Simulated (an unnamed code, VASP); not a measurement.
# CuF2 (CuF2 monolayer) in two plane-wave programs, part 2 of 2

One calculation is typed for both programs; each brings its own data sets. How far apart do they land? The cell is taken from a series of runs on this material, whose earlier steps may have relaxed, scaled, displaced or heated it; both programs get it as it stands.

VASP 6.6.1 and the unnamed code.

So far: Set-up; the unnamed code: single point, r2SCAN, DFT+U.

## (3) VASP: single point, r2SCAN, DFT+U

Level of this step: r2SCAN, DFT+U (Cu d 3.9 eV), spin-polarised from a ferromagnetic start; plane waves and PAW (Cu, F) (VASP).

The same cell, functional, mesh and smearing now go to VASP, with its own data sets.

Lines of VASP's logs that name or quote its potential files are left out.

Input file INCAR:

```
SYSTEM = CuF2
PREC = Accurate
ENCUT = 580
EDIFF = 1E-06
NELM = 200
ISMEAR = -1
SIGMA = 0.03
LREAL = .FALSE.
ALGO = Normal
METAGGA = R2SCAN
LASPH = .TRUE.
NBANDS = 53
ISPIN = 2
MAGMOM = 0.83 0.83 0.83 0.08 0.08 0.08 0.07 0.07 0.07
LDAU = .TRUE.
LDAUTYPE = 2
LDAUL = 2 -1
LDAUU = 3.9 0
LDAUJ = 0 0
LDAUPRINT = 1
LMAXMIX = 4
LORBIT = 11
LWAVE = .FALSE.
LCHARG = .FALSE.
ISIF = 2
GGA_COMPAT = .FALSE.
LMIXTAU = .TRUE.
```

Input file POSCAR:

```
CuF2
1.0
    3.8447819400      3.7327980000      0.0000000000
    0.0000000000     11.1983940000      0.0000000000
    0.0000000000      0.0000000000     15.0000000000
Cu F
3 6
Direct
    0.0000000000      0.0000000000      0.5000000000
    0.0000000000      0.3333333330      0.5000000000
    0.0000000000      0.6666666670      0.5000000000
    0.5000000000      0.8333333330      0.5000000000
    0.5000000000      0.1666666670      0.5000000000
    0.5000000000      0.5000000000      0.5000000000
    0.0000000000      0.1666666670      0.5000000000
    0.0000000000      0.5000000000      0.5000000000
    0.0000000000      0.8333333330      0.5000000000
```

Input file KPOINTS:

```
Automatic mesh
0
Gamma
7 7 1
0 0 0
```

The projector-augmented-wave data sets are Cu and F (PBE family, release 64).

On the command line:

```sh
> export OMP_NUM_THREADS=3
> mpirun -np 1 vasp_std
```

Numbers of over 12 decimals in the logs are rounded to 6 here.

The log of the run:

```text
[banner, memory and clock lines left out]
running    1 mpi-ranks, on    1 nodes
 distrk:  each k-point on    1 cores,    1 groups
 distr:  one band on    1 cores,    1 groups
 Offloading initialized ...    1 GPUs detected
 POSCAR found type information on POSCAR CuF
 POSCAR found :  2 types and       9 ions
|                                                                             |
|               ----> ADVICE to this user running VASP <----                  |
|                                                                             |
|     You enforced a specific xc type in the INCAR file but a different       |
|     [... a line on the potential file left out ...]
|     I HOPE YOU KNOW WHAT YOU ARE DOING!                                     |
|                                                                             |

 LDA part: xc-table for (None), standard interpolation
 POSCAR, INCAR and KPOINTS ok, starting setup
 FFT: planning ... GRIDC
 FFT: planning ... GRID_SOFT
 FFT: planning ... GRID
 WAVECAR not read
 entering main loop
       N       E                     dE             d eps       ncg     rms          rms(c)
DAV:   1     0.829153923748E+03    0.82915E+03   -0.29555E+04  5300   0.124E+03
DAV:   2     0.973497846666E+02   -0.73180E+03   -0.65218E+03  6487   0.317E+02
DAV:   3    -0.785046271029E+02   -0.17585E+03   -0.17263E+03  7400   0.182E+02
DAV:   4    -0.881431742413E+02   -0.96385E+01   -0.96173E+01  7241   0.580E+01
DAV:   5    -0.882821203579E+02   -0.13895E+00   -0.13890E+00  7171   0.725E+00    0.180E+01
DAV:   6    -0.628999821262E+02    0.25382E+02   -0.59021E+01  8713   0.110E+02    0.755E+00
DAV:   7    -0.628830835059E+02    0.16899E-01   -0.10432E+01  7673   0.294E+01    0.453E+00
DAV:   8    -0.630854750202E+02   -0.20239E+00   -0.49527E-01  6939   0.110E+01    0.266E+00
DAV:   9    -0.631604032076E+02   -0.74928E-01   -0.20551E-01  7297   0.826E+00    0.112E+00
DAV:  10    -0.631824921894E+02   -0.22089E-01   -0.87254E-02  7553   0.418E+00    0.411E-01
DAV:  11    -0.631806395514E+02    0.18526E-02   -0.16401E-02  6616   0.985E-01    0.189E-01
DAV:  12    -0.631820068311E+02   -0.13673E-02   -0.30120E-03  6975   0.636E-01    0.109E-01
DAV:  13    -0.631862466569E+02   -0.42398E-02   -0.25883E-03  6241   0.462E-01    0.101E-01
DAV:  14    -0.631874252632E+02   -0.11786E-02   -0.50080E-04  7238   0.281E-01    0.455E-02
[...]
DAV:  19    -0.631928364571E+02   -0.96522E-03   -0.10102E-04  6846   0.751E-02    0.107E-02
DAV:  20    -0.631929883314E+02   -0.15187E-03   -0.14667E-05  6477   0.267E-02    0.429E-03
DAV:  21    -0.631930845861E+02   -0.96255E-04   -0.90824E-06  5543   0.205E-02    0.277E-03
DAV:  22    -0.631931281580E+02   -0.43572E-04   -0.32841E-06  4959   0.146E-02    0.120E-03
DAV:  23    -0.631931398857E+02   -0.11728E-04   -0.18486E-06  4834   0.113E-02    0.467E-04
DAV:  24    -0.631931422892E+02   -0.24035E-05   -0.69447E-07  4286   0.708E-03    0.264E-04
DAV:  25    -0.631931437790E+02   -0.14898E-05   -0.86101E-07  4253   0.755E-03    0.144E-04
DAV:  26    -0.631931439059E+02   -0.12683E-06   -0.34080E-07  4099   0.490E-03
   1 F= -.63193144E+02 E0= -.63193144E+02  d E =-.151379E-10  mag=     3.0000
```

Parts of OUTCAR (step 3):

```text
ion  position               nearest neighbor table
   1  0.000  0.000  0.500-   7 1.87   9 1.87   4 1.92   5 1.92
   2  0.000  0.333  0.500-   7 1.87   8 1.87   5 1.92   6 1.92
   3  0.000  0.667  0.500-   9 1.87   8 1.87   6 1.92   4 1.92
   4  0.500  0.833  0.500-   3 1.92   1 1.92
   5  0.500  0.167  0.500-   1 1.92   2 1.92
   6  0.500  0.500  0.500-   2 1.92   3 1.92
   7  0.000  0.167  0.500-   2 1.87   1 1.87
   8  0.000  0.500  0.500-   2 1.87   3 1.87
   9  0.000  0.833  0.500-   3 1.87   1 1.87

  LATTYP: Found a simple monoclinic cell.
 ALAT       =     5.3587432365
 B/A-ratio  =     2.7991637849
 C/A-ratio  =     1.5670592539
 COS(beta)  =    -0.2907833281

 Subroutine GETGRP returns: Found  4 space group operations
 (whereof  4 operations were pure point group operations)

The static configuration has the point symmetry C_2h.

 Found     25 irreducible k-points:

   k-points           NKPTS =     25   k-points in BZ     NKDIM =     25   number of bands    NBANDS=     53

   dimension x,y,z NGX =    42 NGY =   90 NGZ =  120
   dimension x,y,z NGXF=    84 NGYF=  180 NGZF=  240

   ENCUT  =  580.0 eV  42.63 Ry    6.53 a.u.  10.52 21.99 29.46*2*pi/ulx,y,z

   NELECT =      75.0000    total number of electrons

 k-points in reciprocal lattice and weights: Automatic mesh
   0.00000000  0.00000000  0.00000000       0.020
   0.14285714  0.00000000  0.00000000       0.041
   0.28571429  0.00000000  0.00000000       0.041
   0.42857143  0.00000000  0.00000000       0.041
   0.00000000  0.14285714  0.00000000       0.041
   0.14285714  0.14285714  0.00000000       0.041
   0.28571429  0.14285714  0.00000000       0.041
   0.42857143  0.14285714  0.00000000       0.041
  -0.42857143  0.14285714  0.00000000       0.041
[...]
-0.28571429  0.42857143  0.00000000       0.041
  -0.14285714  0.42857143  0.00000000       0.041

atom =   1  type =  1  l = 2

 onsite density matrix

spin component  1

  0.9872  0.0000 -0.0000  0.0000 -0.0000
  0.0000  0.9813 -0.0000 -0.0000  0.0000
 -0.0000 -0.0000  0.9686 -0.0000  0.0012
  0.0000 -0.0000 -0.0000  0.9797  0.0000
 -0.0000  0.0000  0.0012  0.0000  1.0310

spin component  2

  0.9872 -0.0000  0.0000 -0.0000  0.0001
 -0.0000  0.9801  0.0000  0.0000 -0.0000
  0.0000  0.0000  0.9607  0.0000 -0.0155
 -0.0000  0.0000  0.0000  0.9784 -0.0000
  0.0001 -0.0000 -0.0155 -0.0000  0.1888

 occupancies and eigenvectors

  o =  0.1885  v = -0.0000 -0.0000 -0.0000 -0.0000 -0.0000 -0.0002 -0.0000  0.0200  0.0000  0.9998      0.0000  0.0000  0.0000  0.0000  0.0000  0.0000  0.0000 -0.0000  0.0000 -0.0000
  o =  0.9610  v =  0.0000  0.0000  0.0000  0.0000  0.0000 -0.0000 -0.0000 -0.9998 -0.0000  0.0200      0.0000  0.0000  0.0000  0.0000  0.0000  0.0000  0.0000  0.0000  0.0000  0.0000
  o =  0.9686  v = -0.0001 -0.0000 -0.9998  0.0000  0.0186  0.0000  0.0000  0.0000  0.0000  0.0000      0.0000  0.0000  0.0000  0.0000  0.0000  0.0000  0.0000  0.0000  0.0000  0.0000
  o =  0.9784  v =  0.0000  0.0000  0.0000  0.0000  0.0000 -0.0000  0.0002 -0.0000 -1.0000  0.0000      0.0000  0.0000  0.0000  0.0000  0.0000  0.0000  0.0000  0.0000  0.0000  0.0000
  o =  0.9797  v = -0.0000 -0.0002  0.0000 -1.0000 -0.0000 -0.0000 -0.0000 -0.0000 -0.0000 -0.0000      0.0000  0.0000 -0.0000  0.0000  0.0000  0.0000  0.0000  0.0000  0.0000  0.0000
  o =  0.9801  v =  0.0000  0.0000  0.0000  0.0000  0.0000  0.0000 -1.0000  0.0000 -0.0002 -0.0000      0.0000  0.0000  0.0000  0.0000  0.0000  0.0000  0.0000  0.0000  0.0000  0.0000
  o =  0.9813  v =  0.0000 -1.0000  0.0000  0.0002 -0.0000  0.0000  0.0000  0.0000  0.0000  0.0000      0.0000  0.0000  0.0000  0.0000  0.0000  0.0000  0.0000  0.0000  0.0000  0.0000
  o =  0.9872  v =  0.0000  0.0000  0.0000  0.0000  0.0000  1.0000  0.0000 -0.0000  0.0000  0.0002      0.0000  0.0000  0.0000  0.0000  0.0000  0.0000  0.0000  0.0000  0.0000  0.0000
  o =  0.9872  v =  1.0000 -0.0000 -0.0001  0.0000  0.0000  0.0000  0.0000  0.0000  0.0000  0.0000      0.0000  0.0000  0.0000  0.0000  0.0000  0.0000  0.0000  0.0000  0.0000  0.0000
  o =  1.0310  v = -0.0000 -0.0000  0.0186 -0.0000  0.9998  0.0000  0.0000  0.0000  0.0000  0.0000      0.0000  0.0000  0.0000  0.0000  0.0000  0.0000  0.0000  0.0000  0.0000  0.0000

atom =   2  type =  1  l = 2

 onsite density matrix

spin component  1

[...]
o =  0.9797  v =  0.0000 -0.0002  0.0000 -1.0000 -0.0000  0.0000  0.0000  0.0000  0.0000  0.0000      0.0000  0.0000  0.0000  0.0000  0.0000  0.0000  0.0000  0.0000  0.0000  0.0000
  o =  0.9801  v =  0.0000  0.0000  0.0000  0.0000  0.0000  0.0000  1.0000  0.0000  0.0002 -0.0000      0.0000  0.0000  0.0000  0.0000  0.0000  0.0000  0.0000  0.0000  0.0000  0.0000
  o =  0.9813  v = -0.0000  1.0000 -0.0000 -0.0002  0.0000  0.0000  0.0000  0.0000  0.0000  0.0000      0.0000  0.0000  0.0000  0.0000  0.0000  0.0000  0.0000  0.0000  0.0000  0.0000
  o =  0.9872  v =  0.0000  0.0000  0.0000  0.0000  0.0000 -1.0000  0.0000  0.0000 -0.0000 -0.0002      0.0000  0.0000  0.0000  0.0000  0.0000  0.0000  0.0000  0.0000  0.0000  0.0000
  o =  0.9872  v = -1.0000 -0.0000  0.0001  0.0000 -0.0000  0.0000  0.0000  0.0000  0.0000  0.0000      0.0000  0.0000  0.0000  0.0000  0.0000  0.0000  0.0000  0.0000  0.0000  0.0000
  o =  1.0310  v =  0.0000  0.0000 -0.0186 -0.0000 -0.9998  0.0000  0.0000  0.0000  0.0000  0.0000      0.0000  0.0000  0.0000  0.0000  0.0000  0.0000  0.0000  0.0000  0.0000  0.0000

 average (electrostatic) potential at core
       1 -81.8711       2 -81.8711       3 -81.8711       4 -87.1970       5 -87.1970
       6 -87.1970       7 -87.5639       8 -87.5639       9 -87.5639

 E-fermi :  -5.3547

 spin component 1
 k-point     1 :       0.0000    0.0000    0.0000
  band No.  band energies     occupation
    ...
     35      -7.4590      1.00000
     36      -7.2886      1.00000
     37      -7.2886      1.00000
     38      -6.6550      1.00000
     39      -6.6550      1.00000
     40      -0.9647      0.00000
     41       0.9697      0.00000
     42       1.3595      0.00000
     43       1.8834      0.00000
     44       1.8834      0.00000
    ...

 k-point     2 :       0.1429    0.0000    0.0000
  band No.  band energies     occupation
    ...
     35      -7.4628      1.00000
     36      -7.3390      1.00000
     37      -7.1655      1.00000
     38      -7.0665      1.00000
     39      -6.3819      1.00000
     40      -0.6339      0.00000
     41       1.0980      0.00000
     42       1.1329      0.00000
     43       1.5738      0.00000
     44       2.0792      0.00000
    ...

 k-point     3 :       0.2857    0.0000    0.0000
  band No.  band energies     occupation
    ...
     35      -7.4701      1.00000
     36      -7.4063      1.00000
     37      -7.3471      1.00000
     38      -7.1788      1.00000
     39      -6.5219      1.00000
     40       0.2312      0.00000
     41       0.7221      0.00000
     42       1.6006      0.00000
     43       1.8754      0.00000
     44       2.2023      0.00000
    ...

 k-point     4 :       0.4286    0.0000    0.0000
  band No.  band energies     occupation
    ...
     35      -7.5415      1.00000
     36      -7.4104      1.00000
     37      -7.3809      1.00000
     38      -7.2582      1.00000
     39      -6.9960      1.00000
     40       0.7977      0.00000
     41       1.2770      0.00000
     42       1.3198      0.00000
     43       1.9180      0.00000
     44       2.1902      0.00000
    ...

 k-point     5 :       0.0000    0.1429    0.0000
  band No.  band energies     occupation
    ...
     35      -7.5169      1.00000
     36      -7.4062      1.00000
     37      -7.1043      1.00000
     38      -6.9304      1.00000
     39      -6.3618      1.00000
     40      -0.8864      0.00000
     41       1.0074      0.00000
     42       1.2496      0.00000
     43       1.4087      0.00000
     44       2.1508      0.00000
    ...

 k-point     6 :       0.1429    0.1429    0.0000
  band No.  band energies     occupation
    ...
     35      -7.4422      1.00000
     36      -7.3658      1.00000
     37      -7.1718      1.00000
     38      -6.9516      1.00000
     39      -6.6577      1.00000
     40      -0.7759      0.00000
     41       1.0619      0.00000
     42       1.4802      0.00000
     43       1.6814      0.00000
     44       2.1957      0.00000
    ...

  Total       -7.6833744     -1.8389902     -0.2650486     -0.0204301      0.0000000      0.0000000
  in kB      -19.0609202     -4.5621681     -0.6575327     -0.0506829      0.0000000      0.0000000
  external PRESSURE =      -8.0935403 kB  Pullay stress =       0.0000000 kB

  energy-cutoff  :      580.00
  volume of cell :      645.83
      direct lattice vectors                 reciprocal lattice vectors
     3.844781940  3.732798000  0.000000000     0.260092774  0.000000000  0.000000000
     0.000000000 11.198394000  0.000000000    -0.086697591  0.089298519  0.000000000
     0.000000000  0.000000000 15.000000000     0.000000000  0.000000000  0.066666667

 POSITION                                       TOTAL-FORCE (eV/Angst)
 -----------------------------------------------------------------------------------
      0.00000      0.00000      7.50000        -0.000000     -0.000000     -0.000000
      0.00000      3.73280      7.50000         0.000000     -0.000000     -0.000000
      0.00000      7.46560      7.50000        -0.000000     -0.000000     -0.000000
      1.92239     11.19839      7.50000         0.000000      0.000000      0.000000
      1.92239      3.73280      7.50000        -0.000000     -0.000000      0.000000
      1.92239      7.46560      7.50000        -0.000000      0.000000      0.000000
      0.00000      1.86640      7.50000        -0.000000     -0.000000      0.000000
      0.00000      5.59920      7.50000        -0.000000     -0.000000      0.000000
      0.00000      9.33199      7.50000        -0.000000     -0.000000     -0.000000
 -----------------------------------------------------------------------------------
    total drift:                                0.000000      0.000000      0.000000

  FREE ENERGIE OF THE ION-ELECTRON SYSTEM (eV)
  ---------------------------------------------------
  free  energy   TOTEN  =       -63.1931439059 eV

  energy  without entropy=      -63.1931439058  energy(sigma->0) =      -63.19314391

 total charge
# of ion       s       p       d       tot
------------------------------------------
    1        0.303   0.338   9.025   9.666
    2        0.303   0.338   9.025   9.666
    3        0.303   0.338   9.025   9.666
    4        1.729   4.389   0.000   6.118
    5        1.729   4.389   0.000   6.118
    6        1.729   4.389   0.000   6.118
    7        1.729   4.407   0.000   6.136
    8        1.729   4.407   0.000   6.136
    9        1.729   4.407   0.000   6.136
--------------------------------------------------
tot         11.283  27.402  27.075  65.760

 magnetization (x)
# of ion       s       p       d       tot
------------------------------------------
    1        0.007   0.008   0.853   0.868
    2        0.007   0.008   0.853   0.868
    3        0.007   0.008   0.853   0.868
    4        0.005   0.068   0.000   0.073
    5        0.005   0.068   0.000   0.073
    6        0.005   0.068   0.000   0.073
    7        0.005   0.062   0.000   0.067
    8        0.005   0.062   0.000   0.067
    9        0.005   0.062   0.000   0.067
--------------------------------------------------
tot          0.052   0.413   2.558   3.023

[... 6 further parts left out ...]
```

The magnetic state follows from one typed start and may not be the lowest.

## (4) Side by side

Known differences besides the potentials themselves: VASP starts from the moments at which the unnamed code ended; U acts on the PAW sphere in VASP and on atomic orbitals in the unnamed code, so only states and trends compare; VASP keeps PBE cores, the unnamed code makes them for the functional; the data sets hold 99 valence electrons in the unnamed code (on its default PAW (the set named soft_2) files) and 75 in VASP; the cutoff is 500 eV in the unnamed code and 580 eV in VASP; site moments are counted in spheres of each program's own size. Total energies have different zeros and are not compared.

Both answers:

| quantity | unnamed code | VASP | difference |
| --- | --- | --- | --- |
| gap on the k mesh (eV) | 1.623 | 2.037 | -0.414 |
| total moment (μB) | 3.00 | 3.00 | 0.00 |
| moment on Cu1 (μB) | 0.83 | 0.87 | -0.04 |
| moment on Cu2 (μB) | 0.83 | 0.87 | -0.04 |
| moment on Cu3 (μB) | 0.83 | 0.87 | -0.04 |
| moment on F4 (μB) | 0.08 | 0.07 | +0.01 |
| moment on F5 (μB) | 0.08 | 0.07 | +0.01 |
| moment on F6 (μB) | 0.08 | 0.07 | +0.01 |
| moment on F7 (μB) | 0.07 | 0.07 | +0.01 |
| moment on F8 (μB) | 0.07 | 0.07 | +0.01 |

A gap on the mesh is an upper bound, since the band edges may lie between its points. Where the cell holds vacuum, a pressure given here is an average over it and none of the material.

## (5) What came out

| Property | Result |
| --- | --- |
| difference in gap on the k mesh (single point, r2SCAN, DFT+U) | -0.41 eV |

What this shows: The difference in gap on the k mesh is -0.41 eV (single point, r2SCAN, DFT+U). The data sets hold unlike numbers of valence electrons (99 in the unnamed code and 75 in VASP), so part of the differences may come from the potentials. What causes the difference of the single point, r2SCAN, DFT+U pair stays open here. How closely two codes agree says nothing of how well the functional describes the real material.

[Lines on the potential files, build, host, timing and source positions are cut from VASP's logs without a mark.]

[Logs are printed without paths, hosts, clocks, repeated set-up lines and the standing remarks that a program may print on its own settings, such as how far it seeks lower states.]

[Hosts, paths, dates, database ids (printed as entryN), source tags and the programs' standing remarks are cut or masked in the printed files.]

[VASP runs that did not converge can be left out without a line of their own.]
